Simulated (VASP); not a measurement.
# BaMg2Sb2 (P-3m1) in VASP: a series of runs

Runs on BaMg2Sb2. Level: r2SCAN. Tasks: single point.

All numbers are computed with VASP 6.6.1; they aren't measurements. Logs are shortened: lines on timing, memory, paths and dates and some standing lists are left out, and cuts for length are marked.

## Step 1: The cell of the first run

Symmetry: P-3m1, No. 164, trigonal system. The conventional cell has a = 4.596 Å, b = 4.596 Å, c = 7.831 Å, α = 90.00°, β = 90.00°, γ = 120.00°. Ba (site symmetry -3m) has 6 Sb at 3.37 Å and 6 Mg at 3.96 Å within 4.4 Å. Within 3.7 Å of Mg (site symmetry 3m) lie 4 Sb at 2.79 to 2.81 Å and 3 Mg at 3.29 Å. Sb (site symmetry 3m) has 4 Mg at 2.79 to 2.81 Å and 3 Ba at 3.37 Å within 3.7 Å.

## Step 2: Single point, r2SCAN (volume scaled by 0.88, then relaxed in part)

The input, POSCAR:

```
BaMg2Sb2
1.0
    4.5961258110      0.0000000000      0.0000000000
   -2.2980629055      3.9803617113      0.0000000000
    0.0000000000      0.0000000000      7.8311055898
Ba Mg Sb
1 2 2
Direct
    0.0000000000      0.0000000000      0.0000000000
    0.3333333333      0.6666666667      0.6239493957
    0.6666666667      0.3333333333      0.3760506043
    0.3333333333      0.6666666667      0.2652785156
    0.6666666667      0.3333333333      0.7347214844
```

The input, INCAR.step1:

```
SYSTEM = BaMg2Sb2
PREC = Accurate
ENCUT = 520
ISMEAR = 0
SIGMA = 0.02
LREAL = .False.
LASPH = .True.
NELM = 100
NBANDS = 20
GGA = PE
ALGO = Normal
EDIFF = 1E-4
LWAVE = .True.
LCHARG = .False.
```

The input, INCAR.step2:

```
SYSTEM = BaMg2Sb2
PREC = Accurate
ENCUT = 520
EDIFF = 1E-6
ISMEAR = 0
SIGMA = 0.02
LREAL = .False.
LASPH = .True.
NELM = 100
ALGO = Normal
ISIF = 2
LWAVE = .False.
LCHARG = .False.
METAGGA = R2SCAN
LMIXTAU = .True.
NBANDS = 20
ISTART = 1
```

The input, KPOINTS:

```
regular mesh
0
Gamma
  6 6 4
  0 0 0
```

Potentials or basis: VASP PAW PBE potentials, release 64 (Ba_sv, Mg, Sb).

On the command line:

```
> cat potpaw_PBE.64/Ba_sv/POTCAR potpaw_PBE.64/Mg/POTCAR potpaw_PBE.64/Sb/POTCAR > POTCAR
> cp INCAR.step1 INCAR
> mpirun -np 1 vasp_std > vasp.out
> cp INCAR.step2 INCAR
> mpirun -np 1 vasp_std > vasp.out
```

OUTCAR:

```text
SYSTEM = BaMg2Sb2
   PREC = Accurate
   ENCUT = 520
   EDIFF = 1E-6
   ISMEAR = 0
   LREAL = .False.
   LASPH = .True.
   NELM = 100
   ISIF = 2
   METAGGA = R2SCAN
   ISTART = 1

 ion  position               nearest neighbor table
   1  0.000  0.000  0.000-   4 3.37   5 3.37   4 3.37   5 3.37   5 3.37   4 3.37   2 3.96   3 3.96
                             2 3.96   3 3.96   2 3.96   3 3.96
   2  0.333  0.667  0.624-   5 2.79   5 2.79   5 2.79   4 2.81   3 3.29   3 3.29   3 3.29   1 3.96
                             1 3.96   1 3.96
   3  0.667  0.333  0.376-   4 2.79   4 2.79   4 2.79   5 2.81   2 3.29   2 3.29   2 3.29   1 3.96
                             1 3.96   1 3.96
   4  0.333  0.667  0.265-   3 2.79   3 2.79   3 2.79   2 2.81   1 3.37   1 3.37   1 3.37
   5  0.667  0.333  0.735-   2 2.79   2 2.79   2 2.79   3 2.81   1 3.37   1 3.37   1 3.37

  LATTYP: Found a hexagonal cell.
 ALAT       =     4.5961258110
 C/A-ratio  =     1.7038492661

  Lattice vectors:

 A1 = (   4.5961258110,   0.0000000000,   0.0000000000)
 A2 = (  -2.2980629055,   3.9803617113,   0.0000000000)
 A3 = (   0.0000000000,   0.0000000000,   7.8311055898)

Analysis of symmetry for initial positions (statically):
=====================================================================
 Subroutine PRICEL returns:
 Original cell was already a primitive cell.

 Routine SETGRP: Setting up the symmetry group for a
 hexagonal supercell.

 Subroutine GETGRP returns: Found 12 space group operations
 (whereof 12 operations were pure point group operations)
 out of a pool of 24 trial point group operations.

The static configuration has the point symmetry D_3d.

Analysis of symmetry for dynamics (positions and initial velocities):
=====================================================================
 Subroutine PRICEL returns:
 Original cell was already a primitive cell.

 Routine SETGRP: Setting up the symmetry group for a
 hexagonal supercell.

 Subroutine GETGRP returns: Found 12 space group operations
 (whereof 12 operations were pure point group operations)
 out of a pool of 24 trial point group operations.

The dynamic configuration has the point symmetry D_3d.

 Subroutine INISYM returns: Found 12 space group operations
 (whereof 12 operations are pure point group operations),
 and found     1 'primitive' translations

----------------------------------------------------------------------------------------

                                     Primitive cell

  volume of cell :     143.2642

  direct lattice vectors                    reciprocal lattice vectors
     4.596125811  0.000000000  0.000000000     0.217574549  0.125616724  0.000000000
    -2.298062906  3.980361711  0.000000000     0.000000000  0.251233449  0.000000000
     0.000000000  0.000000000  7.831105590     0.000000000  0.000000000  0.127695890

  length of vectors
     4.596125811  4.596125811  7.831105590     0.251233449  0.251233449  0.127695890

  position of ions in fractional coordinates (direct lattice)
     0.000000000  0.000000000  0.000000000
     0.333333333  0.666666667  0.623949396
     0.666666667  0.333333333  0.376050604
     0.333333333  0.666666667  0.265278516
     0.666666667  0.333333333  0.734721484

  ion indices of the primitive-cell ions
   primitive index   ion index
                 1           1
                 2           2
                 3           3
                 4           4
                 5           5

----------------------------------------------------------------------------------------

 KPOINTS: regular mesh

Automatic generation of k-mesh.
 Grid dimensions read from file:
 generate k-points for:    6    6    4

 Generating k-lattice:

  Cartesian coordinates                     Fractional coordinates (reciprocal lattice)
     0.036262425  0.020936121  0.000000000     0.166666667  0.000000000  0.000000000
     0.000000000  0.041872241  0.000000000     0.000000000  0.166666667  0.000000000
     0.000000000  0.000000000  0.031923973     0.000000000  0.000000000  0.250000000

  Length of vectors
     0.041872241  0.041872241  0.031923973

  Shift w.r.t. Gamma in fractional coordinates (k-lattice)
     0.000000000  0.000000000  0.000000000

 Subroutine IBZKPT returns following result:
 ===========================================

 Found     24 irreducible k-points:

 Following reciprocal coordinates:
            Coordinates               Weight
  0.000000  0.000000  0.000000      1.000000
  0.166667  0.000000  0.000000      6.000000
  0.333333  0.000000  0.000000      6.000000
  0.500000  0.000000  0.000000      3.000000
  0.166667  0.166667  0.000000      6.000000
  0.333333  0.166667  0.000000     12.000000
[... 16 lines left out ...]
  0.333333  0.166667  0.500000     12.000000
  0.333333  0.333333  0.500000      2.000000
   k-points           NKPTS =     24   k-points in BZ     NKDIM =     24   number of bands    NBANDS=     20
   number of dos      NEDOS =    301   number of ions     NIONS =      5
   total plane-waves  NPLWV =  77760
   dimension x,y,z NGX =    36 NGY =   36 NGZ =   60
   dimension x,y,z NGXF=    72 NGYF=   72 NGZF=  120
   ions per type =               1   2   2
   NGX,Y,Z   is equivalent  to a cutoff of  13.02, 13.02, 12.74 a.u.
   NGXF,Y,Z  is equivalent  to a cutoff of  26.04, 26.04, 25.47 a.u.
 SYSTEM =  BaMg2Sb2
   PREC   = accura    normal or accurate (medium, high low for compatibility)
   ISTART =      1    job   : 0-new  1-cont  2-samecut
   ICHARG =      0    charge: 1-file 2-atom 10-const
   ISPIN  =      1    spin polarized calculation?
   LNONCOLLINEAR =      F non collinear calculations
   LSORBIT =      F    spin-orbit coupling
   LASPH  =      T    aspherical Exc in radial PAW
   ENCUT  =  520.0 eV  38.22 Ry    6.18 a.u.   8.55  8.55 14.56*2*pi/ulx,y,z
   NELM   =    100;   NELMIN=  2; NELMDL=  0     # of ELM steps
   EDIFF  = 0.1E-05   stopping-criterion for ELM
   LREAL  =      F    real-space projection
   EDIFFG = 0.1E-04   stopping-criterion for IOM
   NSW    =      0    number of steps for IOM
   IBRION =     -1    ionic relax: 0-MD 1-quasi-New 2-CG
   NFREE  =      0    steps in history (QN), initial steepest desc. (CG)
   ISIF   =      2    stress and relaxation
   ISYM   =      2    0-nonsym 1-usesym 2-fastsym
   POTIM  = 0.5000    time-step for ionic-motion
   TEBEG  =    0.0;   TEEND  =   0.0 temperature during run
   PSTRESS=    0.0 pullay stress
   NELECT =      24.0000    total number of electrons
   NUPDOWN=      -1.0000    fix difference up-down
   EMIN   =  10.00;   EMAX   =-10.00  energy-range for DOS
   EFERMI =   0.00;   METHOD = LEGACY
   ISMEAR =     0;   SIGMA  =   0.02  broadening in eV -4-tet -1-fermi 0-gaus
   EFERMI_NEDOS =   21; number of points for ismear=-14 and -15
   IALGO  =     38    algorithm
   IMIX   =      4    mixing-type and parameters
     AMIX     =   0.40;   BMIX     =  1.00
     AMIX_MAG =   1.60;   BMIX_MAG =  1.00
  volume/ion in A,a.u.               =      28.65       193.36
  Fermi-wavevector in a.u.,A,eV,Ry     =   0.902470  1.705421 11.081292  0.814452
  Thomas-Fermi vector in A             =   2.025677
   LORBIT       =      0    0 simple, 1 ext, 2 COOP (PROOUT), +10 PAW based schemes
   METAGGA = R2SCAN    functional components
   LHFCALC =     F    Hartree Fock is set to
   AEXX    =    0.0000 exact exchange contribution
   IVDW    =     0    specifies the selected vdW correction
   LEPSILON=     F    determine dielectric tensor
   LRPA    =     F    only Hartree local field effects (RPA)
 non-spin polarized calculation
 Gauss-broadening in eV      SIGMA  =   0.02
  energy-cutoff  :      520.00
  volume of cell :      143.26
 maximum number of plane-waves:      3894
 NGX is ok and might be reduce to    36
   NGX = 17   NGY = 17   NGZ = 29

 number of electron      24.0000000 magnetization

 Free energy of the ion-electron system (eV)
  ---------------------------------------------------
  ext. energy  EPLUGINS =         0.00000000
  ---------------------------------------------------
  free energy    TOTEN  =       -90.45964101 eV

  energy without entropy =      -90.45964101  energy(sigma->0) =      -90.45964101

 E-fermi :   4.2299     XC(G=0):  -9.3716

 val. band max:        4.0744667278   @ k =   0.0000   0.0000   0.0000
 cond. band min:       5.0788175030   @ k =   0.5000   0.0000   0.0000
 fundamental gap:      1.0043507752
 Fermi energy:         4.2298830996

 k-point     1 :       0.0000    0.0000    0.0000
  band No.  band energies     occupation
      1     -24.2505      2.00000
      2      -9.4100      2.00000
      3      -9.0051      2.00000
      4      -9.0051      2.00000
      5      -5.9035      2.00000
      6      -4.4920      2.00000
[... 12 lines left out ...]
     19       7.5144      0.00000
     20       8.5779      0.00000

 k-point     2 :       0.1667    0.0000    0.0000
  band No.  band energies     occupation
      1     -24.2439      2.00000
      2      -9.3577      2.00000
      3      -9.1387      2.00000
      4      -9.0273      2.00000
      5      -5.6620      2.00000
      6      -4.5113      2.00000
[... 12 lines left out ...]
     19       8.4281      0.00000
     20       9.1475      0.00000

 k-point     3 :       0.3333    0.0000    0.0000
  band No.  band energies     occupation
      1     -24.2308      2.00000
      2      -9.3854      2.00000
      3      -9.2384      2.00000
      4      -9.0712      2.00000
      5      -5.1230      2.00000
      6      -4.5638      2.00000
[... 12 lines left out ...]
     19       9.2422      0.00000
     20      10.2164      0.00000

 k-point     4 :       0.5000    0.0000    0.0000
  band No.  band energies     occupation
      1     -24.2242      2.00000
      2      -9.4914      2.00000
      3      -9.1821      2.00000
      4      -9.0928      2.00000
      5      -4.7535      2.00000
      6      -4.6443      2.00000
[... 12 lines left out ...]
     19       9.5979      0.00000
     20       9.8579      0.00000

 k-point     5 :       0.1667    0.1667    0.0000
  band No.  band energies     occupation
      1     -24.2341      2.00000
      2      -9.2973      2.00000
      3      -9.2781      2.00000
      4      -9.0836      2.00000
      5      -5.2697      2.00000
      6      -4.5419      2.00000
[... 12 lines left out ...]
     19       9.5327      0.00000
     20       9.8047      0.00000

 k-point     6 :       0.3333    0.1667    0.0000
  band No.  band energies     occupation
      1     -24.2243      2.00000
      2      -9.4270      2.00000
      3      -9.1946      2.00000
      4      -9.1559      2.00000
      5      -4.7899      2.00000
      6      -4.5880      2.00000
[... 12 lines left out ...]
     19       9.5287      0.00000
     20       9.7734      0.00000

 k-point     7 :       0.3333    0.3333    0.0000
  band No.  band energies     occupation
      1     -24.2210      2.00000
      2      -9.3309      2.00000
      3      -9.3309      2.00000
      4      -9.1615      2.00000
      5      -4.5941      2.00000
      6      -4.5941      2.00000
[... 12 lines left out ...]
     19      10.7132      0.00000
     20      10.7132      0.00000
[... 277 lines left out ...]
 k-point    20 :       0.3333    0.0000    0.5000
  band No.  band energies     occupation
      1     -24.2308      2.00000
      2      -9.3823      2.00000
      3      -9.2440      2.00000
      4      -9.0711      2.00000
      5      -5.1272      2.00000
      6      -4.5385      2.00000
[... 12 lines left out ...]
     19       9.2392      0.00000
     20      10.7446      0.00000

 k-point    21 :       0.5000    0.0000    0.5000
  band No.  band energies     occupation
      1     -24.2242      2.00000
      2      -9.4878      2.00000
      3      -9.1842      2.00000
      4      -9.0926      2.00000
      5      -5.0277      2.00000
      6      -4.3246      2.00000
[... 12 lines left out ...]
     19       9.8733      0.00000
     20      11.1071      0.00000

 k-point    22 :       0.1667    0.1667    0.5000
  band No.  band energies     occupation
      1     -24.2341      2.00000
      2      -9.2937      2.00000
      3      -9.2867      2.00000
      4      -9.0834      2.00000
      5      -5.1526      2.00000
      6      -4.6660      2.00000
[... 12 lines left out ...]
     19       9.1610      0.00000
     20       9.4894      0.00000

 k-point    23 :       0.3333    0.1667    0.5000
  band No.  band energies     occupation
      1     -24.2242      2.00000
      2      -9.4238      2.00000
      3      -9.1969      2.00000
      4      -9.1557      2.00000
      5      -4.9405      2.00000
      6      -4.4278      2.00000
[... 12 lines left out ...]
     19       9.7033      0.00000
     20       9.9767      0.00000

 k-point    24 :       0.3333    0.3333    0.5000
  band No.  band energies     occupation
      1     -24.2210      2.00000
      2      -9.3290      2.00000
      3      -9.3290      2.00000
      4      -9.1627      2.00000
      5      -4.6174      2.00000
      6      -4.6174      2.00000
[... 12 lines left out ...]
     19      10.2661      0.00000
     20      10.2661      0.00000

------------------------ aborting loop because EDIFF is reached ----------------------------------------

  FORCE on cell =-STRESS in cart. coord.  units (eV):
  Direction    XX          YY          ZZ          XY          YZ          ZX
  --------------------------------------------------------------------------------------
  -------------------------------------------------------------------------------------
  Total        6.2200064      6.2200064      6.2207837     -0.0000000      0.0000000      0.0000000
  in kB       69.5606908     69.5606908     69.5693831     -0.0000000      0.0000000      0.0000000
  external PRESSURE =      69.5635882 kB  Pullay stress =       0.0000000 kB

 VOLUME and BASIS-vectors are now :
 -----------------------------------------------------------------------------
  energy-cutoff  :      520.00
  volume of cell :      143.26
      direct lattice vectors                 reciprocal lattice vectors
     4.596125811  0.000000000  0.000000000     0.217574549  0.125616724  0.000000000
    -2.298062906  3.980361711  0.000000000     0.000000000  0.251233449  0.000000000
     0.000000000  0.000000000  7.831105590     0.000000000  0.000000000  0.127695890

 POSITION                                       TOTAL-FORCE (eV/Angst)
 -----------------------------------------------------------------------------------
      0.00000      0.00000      0.00000         0.000000      0.000000      0.000000
     -0.00000      2.65357      4.88621        -0.000000      0.000000     -0.006594
      2.29806      1.32679      2.94489         0.000000      0.000000      0.006594
     -0.00000      2.65357      2.07742         0.000000      0.000000      0.052001
      2.29806      1.32679      5.75368         0.000000     -0.000000     -0.052001
 -----------------------------------------------------------------------------------
    total drift:                                0.000000      0.000000     -0.000000

  FREE ENERGIE OF THE ION-ELECTRON SYSTEM (eV)
  ---------------------------------------------------
  free  energy   TOTEN  =       -90.4596410060 eV

  energy  without entropy=      -90.4596410060  energy(sigma->0) =      -90.45964101
```

It took 3.3 min on 1 thread of AMD EPYC 7R13 (Zen 3), shared host; peak memory 0.31 GiB.

What came out:

```yaml
Free_energy: -90.4596 eV
Pressure: 7.0 GPa
Largest_force: 0.052 eV/Å
Band_gap_on_the_k_mesh: 1.00 eV, indirect (least direct gap 1.77 eV)
```

Forces on the atoms (eV/Å):
```
Ba   0.000  0.000  0.000
Mg   0.000  0.000 -0.007
Mg   0.000  0.000  0.007
Sb   0.000  0.000  0.052
Sb   0.000  0.000 -0.052
```

Levels at points of the mesh, in eV from the valence-band top:
```
           k point  band 9  band 10  band 11  band 12  band 13  band 14  band 15  band 16
(0.00, 0.00, 0.00)   -1.17    -0.04     0.00     0.00     2.10     2.37     3.06     3.06
(0.50, 0.00, 0.00)   -1.79    -1.69    -1.49    -1.24     1.00     3.28     3.73     4.56
(0.00, 0.00, 0.50)   -0.80    -0.80    -0.60    -0.60     2.15     2.80     2.80     3.15
(0.50, 0.00, 0.50)   -2.12    -1.92    -0.64    -0.60     1.17     2.06     3.56     3.66
```

Caveat: the PAW data sets were made with another functional, which shifts forces and pressure a little; spin-orbit coupling is left out, which moves the levels of the heavy elements. A k mesh can miss the band edges.

## Step 3: Single point, r2SCAN (volume scaled by 0.91, then relaxed in part)

The input, POSCAR:

```
BaMg2Sb2
1.0
    4.6462148775      0.0000000000      0.0000000000
   -2.3231074388      4.0237401154      0.0000000000
    0.0000000000      0.0000000000      7.9244117664
Ba Mg Sb
1 2 2
Direct
    0.0000000000      0.0000000000      0.0000000000
    0.3333333333      0.6666666667      0.6238316829
    0.6666666667      0.3333333333      0.3761683171
    0.3333333333      0.6666666667      0.2662878509
    0.6666666667      0.3333333333      0.7337121491
```

The input, INCAR.step1:

```
SYSTEM = BaMg2Sb2
PREC     = Accurate       ! precision mode
ENCUT    = 520            ! plane-wave cutoff, eV
ISMEAR   = 0              ! smearing method
SIGMA    = 0.02           ! smearing width, eV
LREAL    = .False.        ! projectors in reciprocal space
LASPH    = .True.         ! aspherical terms in the spheres
NELM     = 60             ! most SCF steps
NBANDS   = 20             ! bands
GGA      = PE             ! functional
ALGO     = Normal         ! electronic algorithm
EDIFF    = 1E-4           ! SCF threshold, eV
LWAVE    = .True.         ! write WAVECAR
LCHARG   = .False.        ! write CHGCAR
```

The input, INCAR.step2:

```
SYSTEM = BaMg2Sb2
PREC     = Accurate       ! precision mode
ENCUT    = 520            ! plane-wave cutoff, eV
EDIFF    = 1E-6           ! SCF threshold, eV
ISMEAR   = 0              ! smearing method
SIGMA    = 0.02           ! smearing width, eV
LREAL    = .False.        ! projectors in reciprocal space
LASPH    = .True.         ! aspherical terms in the spheres
NELM     = 60             ! most SCF steps
ALGO     = Normal         ! electronic algorithm
ISIF     = 2              ! what is computed and relaxed
LWAVE    = .False.        ! write WAVECAR
LCHARG   = .False.        ! write CHGCAR
METAGGA  = R2SCAN         ! meta-GGA
LMIXTAU  = .True.       
NBANDS   = 20             ! bands
ISTART   = 1
```

KPOINTS is that of step 2.

Potentials or basis: VASP PAW PBE potentials, release 64 (Ba_sv, Mg, Sb).

On the command line:

```
> cat potpaw_PBE.64/Ba_sv/POTCAR potpaw_PBE.64/Mg/POTCAR potpaw_PBE.64/Sb/POTCAR > POTCAR
> cp INCAR.step1 INCAR
> mpirun -np 1 vasp_std > vasp.out
> cp INCAR.step2 INCAR
> mpirun -np 1 vasp_std > vasp.out
```

It took 3.4 min on 1 thread of AMD EPYC 7R13 (Zen 3), shared host; peak memory 0.31 GiB.

The run converged. Its results:

```
Free energy            : -90.6394 eV
Pressure               : 4.8 GPa
Largest force          : 0.049 eV/Å
Band gap on the k mesh : 1.05 eV, indirect (least direct gap 1.82 eV)
```

Forces in eV/Å, atoms in the order of the input:
```
Ba   0.000  0.000  0.000
Mg   0.000  0.000 -0.006
Mg   0.000  0.000  0.006
Sb   0.000  0.000  0.049
Sb   0.000  0.000 -0.049
```

Levels at points of the mesh, in eV from the valence-band top:
```
           k point  band 10  band 11  band 12  band 13  band 14  band 15
(0.00, 0.00, 0.00)    -0.05     0.00     0.00     2.09     2.28     2.93
(0.50, 0.00, 0.00)    -1.67    -1.46    -1.18     1.05     3.23     3.66
(0.00, 0.00, 0.50)    -0.74    -0.59    -0.59     2.08     2.82     2.82
(0.50, 0.00, 0.50)    -1.85    -0.64    -0.59     1.23     2.07     3.43
```

Caveat: the PAW data sets were made with another functional, which shifts forces and pressure a little; spin-orbit coupling is left out, which moves the levels of the heavy elements. A k mesh can miss the band edges.

(Part 1 of 2 ends here.)
